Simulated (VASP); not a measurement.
# NiS (Millerite): the relaxed cell at several levels, part 2 of 3

Aim: relax NiS (Millerite) at several levels and hold each cell against experiment. The start is a cell from a database of measured crystal structures.

VASP 6.6.1, plane waves and PAW; the level of theory is named at each step.

So far. Step 2 (Relaxation with PBEsol): It ends with a largest force of 0.008 eV/Å and a pressure of 0.05 GPa. The volume lies -5.9 % from that of the database's start, which holds the thermal and zero-point expansion of its experiment. The conventional cell has a = 9.417 and c = 3.093 Å.

### 3. Relaxation with LDA

This step: LDA, spin-polarised from a ferromagnetic start; plane waves and PAW (Ni, S) (VASP 6.6.1).

LDA, the lowest rung, knows the local density alone.

File INCAR:

```
SYSTEM = NiS
PREC = Accurate
ENCUT = 520
EDIFF = 1E-06
NELM = 100
ISMEAR = -1
SIGMA = 0.05
LREAL = .FALSE.
ALGO = Normal
GGA = CA
NBANDS = 35
ISPIN = 2
MAGMOM = 1 1 1 0 0 0
LASPH = .TRUE.
LMAXMIX = 4
LORBIT = 11
LWAVE = .FALSE.
LCHARG = .FALSE.
KPAR = 2
IBRION = 2
NSW = 60
ISIF = 3
EDIFFG = -0.01
```

File POSCAR:

```
NiS
1.0
    0.0000000000      0.0000000001      3.1499000001
    0.0000000000     -5.5535322393      1.0499666667
    4.8095000000      2.7767661197      1.0499666667
Ni S
3 3
Direct
    0.2636200000      0.7365700000      0.7365700000
    0.0001900000      0.2634300000      0.0000000000
    0.0001900000      0.0000000000      0.2634300000
    0.3916000000      0.3372000000      0.3372000000
    0.7288000000      0.6628000000      0.0000000000
    0.7288000000      0.0000000000      0.6628000000
```

File KPOINTS:

```
Automatic mesh
0
Gamma
9 9 9
0 0 0
```

Potentials, in the order of the species: Ni and S (PBE family, release 64).

Launch:

```bash
mpirun -np 2 vasp_std
```

What it wrote:

```text
[banner, memory and clock lines left out]
running    2 mpi-ranks, on    1 nodes
 distrk:  each k-point on    1 cores,    2 groups
 distr:  one band on    1 cores,    1 groups

 POSCAR found type information on POSCAR NiS
 POSCAR found :  2 types and       6 ions
 [... a notice as in an earlier step ...]

 LDA part: xc-table for (Slater(with rela. corr.)+CA(PZ))
 , standard interpolation
 POSCAR, INCAR and KPOINTS ok, starting setup
 FFT: planning ... GRIDC
 FFT: planning ... GRID_SOFT
 FFT: planning ... GRID
 WAVECAR not read
 entering main loop
       N       E                     dE             d eps       ncg     rms          rms(c)
DAV:   1     0.368032500666E+03    0.36803E+03   -0.20924E+04 11900   0.158E+03
DAV:   2     0.158433602365E+01   -0.36645E+03   -0.34406E+03 11962   0.355E+02
DAV:   3    -0.389672703985E+02   -0.40552E+02   -0.38502E+02 13375   0.129E+02
DAV:   4    -0.407176665090E+02   -0.17504E+01   -0.17318E+01 14855   0.261E+01
DAV:   5    -0.407745752525E+02   -0.56909E-01   -0.56854E-01 14603   0.490E+00    0.251E+01
DAV:   6    -0.452443751342E+02   -0.44698E+01   -0.53848E+01 14256   0.120E+02    0.309E+01
DAV:   7    -0.365030008725E+02    0.87414E+01   -0.20500E+01 14049   0.908E+01    0.674E+00
DAV:   8    -0.367038511827E+02   -0.20085E+00   -0.28726E+00 15164   0.102E+01    0.288E+00
DAV:   9    -0.366497402773E+02    0.54111E-01   -0.13187E-01 16302   0.537E+00    0.955E-01
DAV:  10    -0.366484370514E+02    0.13032E-02   -0.18338E-02 15336   0.809E-01    0.515E-01
DAV:  11    -0.366474823055E+02    0.95475E-03   -0.20952E-03 16400   0.317E-01    0.172E-01
DAV:  12    -0.366473991780E+02    0.83127E-04   -0.36049E-04 18136   0.193E-01    0.530E-02
DAV:  13    -0.366473981617E+02    0.10163E-05   -0.53416E-05 13399   0.619E-02    0.254E-02
DAV:  14    -0.366473975339E+02    0.62775E-06   -0.52175E-06 13773   0.168E-02
   1 F= -.36647398E+02 E0= -.36633669E+02  d E =-.366474E+02  mag=     0.0003
 curvature:   0.00 expect dE= 0.000E+00 dE for cont linesearch  0.000E+00
 trial: gam= 0.00000 g(F)=  0.110E-01 g(S)=  0.832E+00 ort = 0.000E+00 (trialstep = 0.100E+01)
 search vector abs. value=  0.843E+00
 bond charge predicted
       N       E                     dE             d eps       ncg     rms          rms(c)
DAV:   1    -0.502419095957E+02   -0.13595E+02   -0.13934E+02 13858   0.146E+02    0.341E+01
DAV:   2    -0.528344599151E+02   -0.25926E+01   -0.11304E+02 14190   0.188E+02    0.349E+01
DAV:   3    -0.366251647154E+02    0.16209E+02   -0.39896E+01 13815   0.130E+02    0.703E+00
DAV:   4    -0.369099991528E+02   -0.28483E+00   -0.79558E+00 13511   0.138E+01    0.539E+00
DAV:   5    -0.367180203925E+02    0.19198E+00   -0.32798E-01 15854   0.938E+00    0.327E+00
DAV:   6    -0.366949313698E+02    0.23089E-01   -0.91001E-02 18379   0.255E+00    0.101E+00
DAV:   7    -0.366894296817E+02    0.55017E-02   -0.14179E-02 12917   0.841E-01    0.476E-01
DAV:   8    -0.366889002351E+02    0.52945E-03   -0.12171E-03 17513   0.219E-01    0.362E-01
DAV:   9    -0.366882998240E+02    0.60041E-03   -0.40936E-04 18156   0.265E-01    0.257E-01
DAV:  10    -0.366880783060E+02    0.22152E-03   -0.68107E-04 17784   0.138E-01    0.141E-01
DAV:  11    -0.366880737459E+02    0.45602E-05   -0.46560E-05 14785   0.505E-02    0.107E-01
DAV:  12    -0.366880735960E+02    0.14988E-06   -0.12060E-06  7880   0.774E-03
   2 F= -.36688074E+02 E0= -.36677832E+02  d E =-.406761E-01  mag=     0.0000
[...]
3 F= -.36889923E+02 E0= -.36878159E+02  d E =-.242525E+00  mag=    -0.0000
[...]
4 F= -.36902733E+02 E0= -.36890941E+02  d E =-.128101E-01  mag=     0.0000
[...]
5 F= -.36902967E+02 E0= -.36891170E+02  d E =-.130439E-01  mag=     0.0000
[...]
6 F= -.36902965E+02 E0= -.36891170E+02  d E =-.130427E-01  mag=    -0.0000
[...]
7 F= -.36903269E+02 E0= -.36891431E+02  d E =-.303394E-03  mag=     0.0000
[...]
8 F= -.36903276E+02 E0= -.36891424E+02  d E =-.310791E-03  mag=     0.0000
 curvature:  -0.55 expect dE=-0.543E-04 dE for cont linesearch -0.342E-05
 ZBRENT: interpolating
 opt :   1.1424  next Energy=   -36.903279 (dE=-0.314E-03)
 bond charge predicted
       N       E                     dE             d eps       ncg     rms          rms(c)
DAV:   1    -0.369032798133E+02   -0.32112E-05   -0.80983E-04 12285   0.153E-01    0.179E-02
DAV:   2    -0.369032826576E+02   -0.28444E-05   -0.48743E-05 17362   0.977E-02    0.168E-02
DAV:   3    -0.369032792122E+02    0.34455E-05   -0.13226E-05 14070   0.668E-02    0.548E-03
DAV:   4    -0.369032789689E+02    0.24330E-06   -0.13136E-06  6298   0.114E-02
   9 F= -.36903279E+02 E0= -.36891432E+02  d E =-.313606E-03  mag=    -0.0000
 curvature:  -0.50 expect dE=-0.207E-04 dE for cont linesearch -0.238E-08
 trial: gam= 0.07680 g(F)=  0.329E-05 g(S)=  0.380E-04 ort = 0.163E-05 (trialstep = 0.976E+00)
 search vector abs. value=  0.448E-04
 reached required accuracy - stopping structural energy minimisation
```

Elapsed: 13 min, on 2 MPI ranks of AMD EPYC 9R45, shared host; peak memory 0.81 GiB; 23 min of CPU time.

Parts of OUTCAR (step 3):

```text
The static configuration has the point symmetry C_3v.

 Found     85 irreducible k-points:

   NELECT =      48.0000    total number of electrons

 E-fermi :   8.9257

 spin component 1
 k-point     1 :       0.0000    0.0000    0.0000
  band No.  band energies     occupation
    ...
     19       6.8874      1.00000
     20       7.1956      1.00000
     21       7.1956      1.00000
     22       7.8770      1.00000
     23       8.7392      0.97654
     24       9.7513      0.00000
     25       9.7513      0.00000
     26       9.9786      0.00000
     27       9.9786      0.00000
     28      13.4316      0.00000
    ...

 k-point     2 :       0.1111   -0.0000    0.0000
  band No.  band energies     occupation
    ...
     19       6.8416      1.00000
     20       7.1905      1.00000
     21       7.2306      1.00000
     22       7.9592      1.00000
     23       8.3337      0.99999
     24       9.0107      0.15449
     25       9.0452      0.08385
     26      10.1552      0.00000
     27      10.1928      0.00000
     28      14.1956      0.00000
    ...

 k-point     3 :       0.2222    0.0000    0.0000
  band No.  band energies     occupation
    ...
     21       7.3234      1.00000
     22       7.7760      1.00000
     23       8.1058      1.00000
     24       8.3249      0.99999
     25       8.3386      0.99999
     26      10.0973      0.00000
     27      10.2116      0.00000
     28      14.0880      0.00000
     29      14.9609      0.00000
     30      15.2225      0.00000
    ...

 k-point     4 :       0.3333    0.0000    0.0000
  band No.  band energies     occupation
    ...
     21       7.3325      1.00000
     22       7.4527      1.00000
     23       7.6970      1.00000
     24       8.1801      1.00000
     25       8.8475      0.82668
     26       9.8286      0.00000
     27       9.9864      0.00000
     28      12.7154      0.00000
     29      13.6965      0.00000
     30      14.5917      0.00000
    ...

  Total       -0.0454749     -0.0454749     -0.0241972      0.0000000     -0.0000000      0.0000000
  in kB       -0.9419608     -0.9419608     -0.5012181      0.0000000     -0.0000000      0.0000000
  external PRESSURE =      -0.7950466 kB  Pullay stress =       0.0000000 kB

  energy-cutoff  :      520.00
  volume of cell :       77.35
      direct lattice vectors                 reciprocal lattice vectors
     0.000000000  0.000000000  3.073718099    -0.107105507  0.061837393  0.325338879
    -0.000000000 -5.390481655  1.024572700     0.107105507 -0.185512179  0.000000000
     4.668294052  2.695240828  1.024572700     0.214211013 -0.000000000 -0.000000000

 POSITION                                       TOTAL-FORCE (eV/Angst)
 -----------------------------------------------------------------------------------
      3.43429     -1.98279      2.33065        -0.001798      0.001038      0.001519
     -0.00000     -1.42490      0.28150         0.000000     -0.002076      0.001519
      1.23400     -4.67803      1.30608         0.001798      0.001038      0.001519
      1.57509     -0.90938      1.88362        -0.003215      0.001856     -0.001519
     -0.00000     -3.57172      2.90820        -0.000000     -0.003713     -0.001519
      3.09320      1.78586      2.90820         0.003215      0.001856     -0.001519
 -----------------------------------------------------------------------------------
    total drift:                                0.000034     -0.000020     -0.000202

  FREE ENERGIE OF THE ION-ELECTRON SYSTEM (eV)
  ---------------------------------------------------
  free  energy   TOTEN  =       -36.9032789689 eV

  energy  without entropy=      -36.8795847265  energy(sigma->0) =      -36.89143185

 total charge
# of ion       s       p       d       tot
------------------------------------------
    1        0.467   0.625   8.472   9.564
    2        0.467   0.625   8.472   9.564
    3        0.467   0.625   8.472   9.564
    4        1.335   2.297   0.000   3.631
    5        1.335   2.297   0.000   3.631
    6        1.335   2.297   0.000   3.631
--------------------------------------------------
tot          5.406   8.764  25.417  39.586

 magnetization (x)
# of ion       s       p       d       tot
------------------------------------------
    1        0.000  -0.000  -0.000  -0.000
    2        0.000  -0.000  -0.000  -0.000
    3        0.000  -0.000  -0.000  -0.000
    4        0.000   0.000   0.000   0.000
    5        0.000   0.000   0.000   0.000
    6        0.000   0.000   0.000   0.000
--------------------------------------------------
tot          0.000   0.000  -0.000  -0.000

[... 8 parts as in an earlier step ...]

[... 4 further parts left out ...]
```

CONTCAR:

```
NiS
   1.00000000000000
     0.0000000000000000    0.0000000000946533    3.0737180986548251
    -0.0000000000000000   -5.3904816553688200    1.0245726995558808
     4.6682940522120404    2.6952408277317361    1.0245726995494724
  Ni              S
     3     3
Direct
     0.2678084755452307    0.7356637334735966    0.7356637334735969
     0.0034722090188258    0.2643362665264026    0.0000000000000000
     0.0034722090188276    0.9999999999999997    0.2643362665264030
     0.3878810613023135    0.3374019612550892    0.3374019612550889
     0.7252830225574062    0.6625980387449116    0.0000000000000000
     0.7252830225574024    0.0000000000000005    0.6625980387449112
```

The PAW data sets were made with PBE, though LDA sets exist; this is a small mismatch. After so large a change of volume the plane waves of the start cell no longer fit, so the final stress carries a basis-set error.

The steps of the relaxation:

```tsv
step	energy less that of the first step (eV)	largest force (eV/Å)	pressure (GPa)	volume (Å³)
1	0.0000	0.2423	-11.19	84.13
2	-0.0407	0.8244	13.74	72.77
3	-0.2425	0.2887	-0.22	77.80
4	-0.2553	0.0518	-0.03	77.35
5	-0.2556	0.0440	0.05	77.28
6	-0.2556	0.0429	0.06	77.29
7	-0.2559	0.0105	-0.02	77.34
8	-0.2559	0.0055	-0.13	77.35
9	-0.2559	0.0040	-0.08	77.35
```

```tsv
conventional cell, symmetrised	before	after	change
a (Å)	9.619	9.337	-2.9 %
b (Å)	9.619	9.337	-2.9 %
c (Å)	3.150	3.074	-2.4 %
volume (Å³/atom)	14.02	12.89	-8.1 %
```

The atoms that moved most (Å, as changes of fractional coordinates times the final cell):

```tsv
atom	dx	dy	dz	length
Ni2	0.000	-0.005	0.011	0.012
Ni3	0.004	0.002	0.011	0.012
Ni1	-0.004	0.002	0.011	0.012
S5	0.000	0.001	-0.011	0.011
S6	-0.001	-0.001	-0.011	0.011
S4	0.001	-0.001	-0.011	0.011
```

Final coordinates:

```xyz
6
Lattice="0.0000 0.0000 3.0737 0.0000 -5.3905 1.0246 4.6683 2.6952 1.0246" Properties=species:S:1:pos:R:3 pbc="T T T"
Ni    3.4343   -1.9828    2.3306
Ni    0.0000   -1.4249    0.2815
Ni    1.2340    0.7124    0.2815
S     1.5751   -0.9094    1.8836
S     0.0000   -3.5717    2.9082
S     3.0932    1.7859    2.9082
```

Numbers from this step:

```yaml
free_energy_toten: -36.90 eV
energy_at_zero_smearing: -36.89 eV
fermi_energy: 8.926 eV
pressure: -0.07950 GPa
scf_cycles_over_all_ionic_steps: 70
```

It ends at 12.89 Å³/atom, -8.1 % from the start, with -0.08 GPa left. The conventional cell has a = 9.337 and c = 3.074 Å.

### 4. Relaxation with PBE

This step: PBE, spin-polarised from a ferromagnetic start; plane waves and PAW (Ni, S) (VASP 6.6.1).

PBE, the usual starting point, adds the gradient of the density.

INCAR, as its differences from that of step 3:

```diff
@@ -9,3 +9,3 @@
 ALGO = Normal
-GGA = CA
+GGA = PE
 NBANDS = 35
```

POSCAR is that of step 3.

KPOINTS is that of step 3.

Launch:

```bash
mpirun -np 2 vasp_std
```

What it wrote:

```text
[banner, memory and clock lines left out]
running    2 mpi-ranks, on    1 nodes
[...]
LDA part: xc-table for (Slater+PW92), standard interpolation
 POSCAR, INCAR and KPOINTS ok, starting setup
[...]
entering main loop
       N       E                     dE             d eps       ncg     rms          rms(c)
DAV:   1     0.373288246840E+03    0.37329E+03   -0.20967E+04 11900   0.158E+03
DAV:   2     0.744801850356E+01   -0.36584E+03   -0.34336E+03 11962   0.356E+02
DAV:   3    -0.328774152986E+02   -0.40325E+02   -0.38288E+02 13406   0.128E+02
DAV:   4    -0.345905632608E+02   -0.17131E+01   -0.16959E+01 14866   0.257E+01
[...]
DAV:  13    -0.309825335374E+02   -0.27831E-05   -0.87075E-05 14301   0.873E-02    0.347E-02
DAV:  14    -0.309825361278E+02   -0.25904E-05   -0.18167E-05 14061   0.240E-02    0.154E-02
DAV:  15    -0.309825369609E+02   -0.83306E-06   -0.30222E-06 12689   0.162E-02
   1 F= -.30982537E+02 E0= -.30968937E+02  d E =-.309825E+02  mag=     0.0004
[... from here on, the cycles between the ionic steps are left out ...]
   2 F= -.30986243E+02 E0= -.30973028E+02  d E =-.370638E-02  mag=    -0.0000
   3 F= -.30987042E+02 E0= -.30973713E+02  d E =-.450540E-02  mag=     0.0000
   4 F= -.30988161E+02 E0= -.30974792E+02  d E =-.111873E-02  mag=    -0.0000
   5 F= -.30988253E+02 E0= -.30974867E+02  d E =-.121068E-02  mag=     0.0000
   6 F= -.30987834E+02 E0= -.30974508E+02  d E =0.418899E-03  mag=    -0.0000
   7 F= -.30988183E+02 E0= -.30974822E+02  d E =0.697822E-04  mag=    -0.0000
   8 F= -.30988235E+02 E0= -.30974861E+02  d E =0.183943E-04  mag=     0.0000
   9 F= -.30988246E+02 E0= -.30974868E+02  d E =0.677432E-05  mag=     0.0000
[...]
reached required accuracy - stopping structural energy minimisation
```

Wall time 13 min (2 MPI ranks); peak memory 0.89 GiB; 24 min of CPU time.

Parts of OUTCAR (step 4):

```text
  Total        0.0268755      0.0268755      0.0497300      0.0000000      0.0000000      0.0000000
  in kB        0.5176885      0.5176885      0.9579209      0.0000000      0.0000000      0.0000000
  external PRESSURE =       0.6644326 kB  Pullay stress =       0.0000000 kB

 POSITION                                       TOTAL-FORCE (eV/Angst)
 -----------------------------------------------------------------------------------
      3.52452     -2.03488      2.37598         0.007424     -0.004286     -0.001092
     -0.00000     -1.46136      0.28307         0.000000      0.008572     -0.001092
      1.26558      0.73068      0.28307        -0.007424     -0.004286     -0.001092
      1.61068     -0.92993      1.92830        -0.006412      0.003702      0.001092
     -0.00000     -3.67127      2.97475         0.000000     -0.007404      0.001092
      3.17941      1.83563      2.97475         0.006412      0.003702      0.001092
 -----------------------------------------------------------------------------------
    total drift:                               -0.000033      0.000019      0.000204

  FREE ENERGIE OF THE ION-ELECTRON SYSTEM (eV)
  ---------------------------------------------------
  free  energy   TOTEN  =       -30.9882462719 eV

  energy  without entropy=      -30.9614893968  energy(sigma->0) =      -30.97486783

 magnetization (x)
# of ion       s       p       d       tot
------------------------------------------
    1        0.000  -0.000   0.000   0.000
    2        0.000  -0.000   0.000   0.000
    3        0.000  -0.000   0.000   0.000
    4        0.000   0.000   0.000   0.000
    5        0.000   0.000   0.000   0.000
    6        0.000   0.000   0.000   0.000
--------------------------------------------------
tot          0.000   0.000   0.000   0.000

[... 2 parts as in an earlier step ...]

[... 2 further parts left out ...]
[key lines of the parts left out:]
E-fermi :   8.1487
```

Relaxation path:

```tsv
step	energy less that of the first step (eV)	largest force (eV/Å)	pressure (GPa)	volume (Å³)
1	0.0000	0.1106	-1.25	84.13
2	-0.0037	0.0892	0.87	82.81
3	-0.0045	0.0816	0.20	83.20
4	-0.0056	0.0207	0.06	83.20
5	-0.0057	0.0091	-0.25	83.20
6	-0.0053	0.0172	0.31	82.94
7	-0.0056	0.0103	0.26	83.10
8	-0.0057	0.0089	0.23	83.15
9	-0.0057	0.0086	0.07	83.18
```

```tsv
conventional cell, symmetrised	before	after	change
a (Å)	9.619	9.580	-0.4 %
b (Å)	9.619	9.580	-0.4 %
c (Å)	3.150	3.139	-0.3 %
volume (Å³/atom)	14.02	13.86	-1.1 %
```

The relaxed structure:

```xyz
6
Lattice="0.0000 0.0000 3.1394 0.0000 -5.5311 1.0465 4.7901 2.7656 1.0465" Properties=species:S:1:pos:R:3 pbc="T T T"
Ni    3.5245   -2.0349    2.3760
Ni    0.0000   -1.4614    0.2831
Ni    1.2656    0.7307    0.2831
S     1.6107   -0.9299    1.9283
S     0.0000   -3.6713    2.9748
S     3.1794    1.8356    2.9748
```

It ends at 13.86 Å³/atom, -1.1 % from the start, with 0.07 GPa left. The conventional cell has a = 9.580 and c = 3.139 Å. Against its usual tendency, PBE gives a cell smaller than the listed one.

(Part 2 of 3 ends here.)

[Lines on the potential files, build, host, timing and source positions are cut from VASP's logs without a mark.]

[Logs are printed without paths, hosts, clocks, repeated set-up lines and the standing remarks that a program may print on its own settings, such as how far it seeks lower states.]

[Hosts, paths, dates, database ids (printed as entryN), source tags and the programs' standing remarks are cut or masked in the printed files.]

[A measured line is paired with the nearest computed mode of its activity, which favours agreement.]

[In band tables of VASP the shares of atoms and orbitals are scaled to a sum of 1 inside the atoms' spheres.]
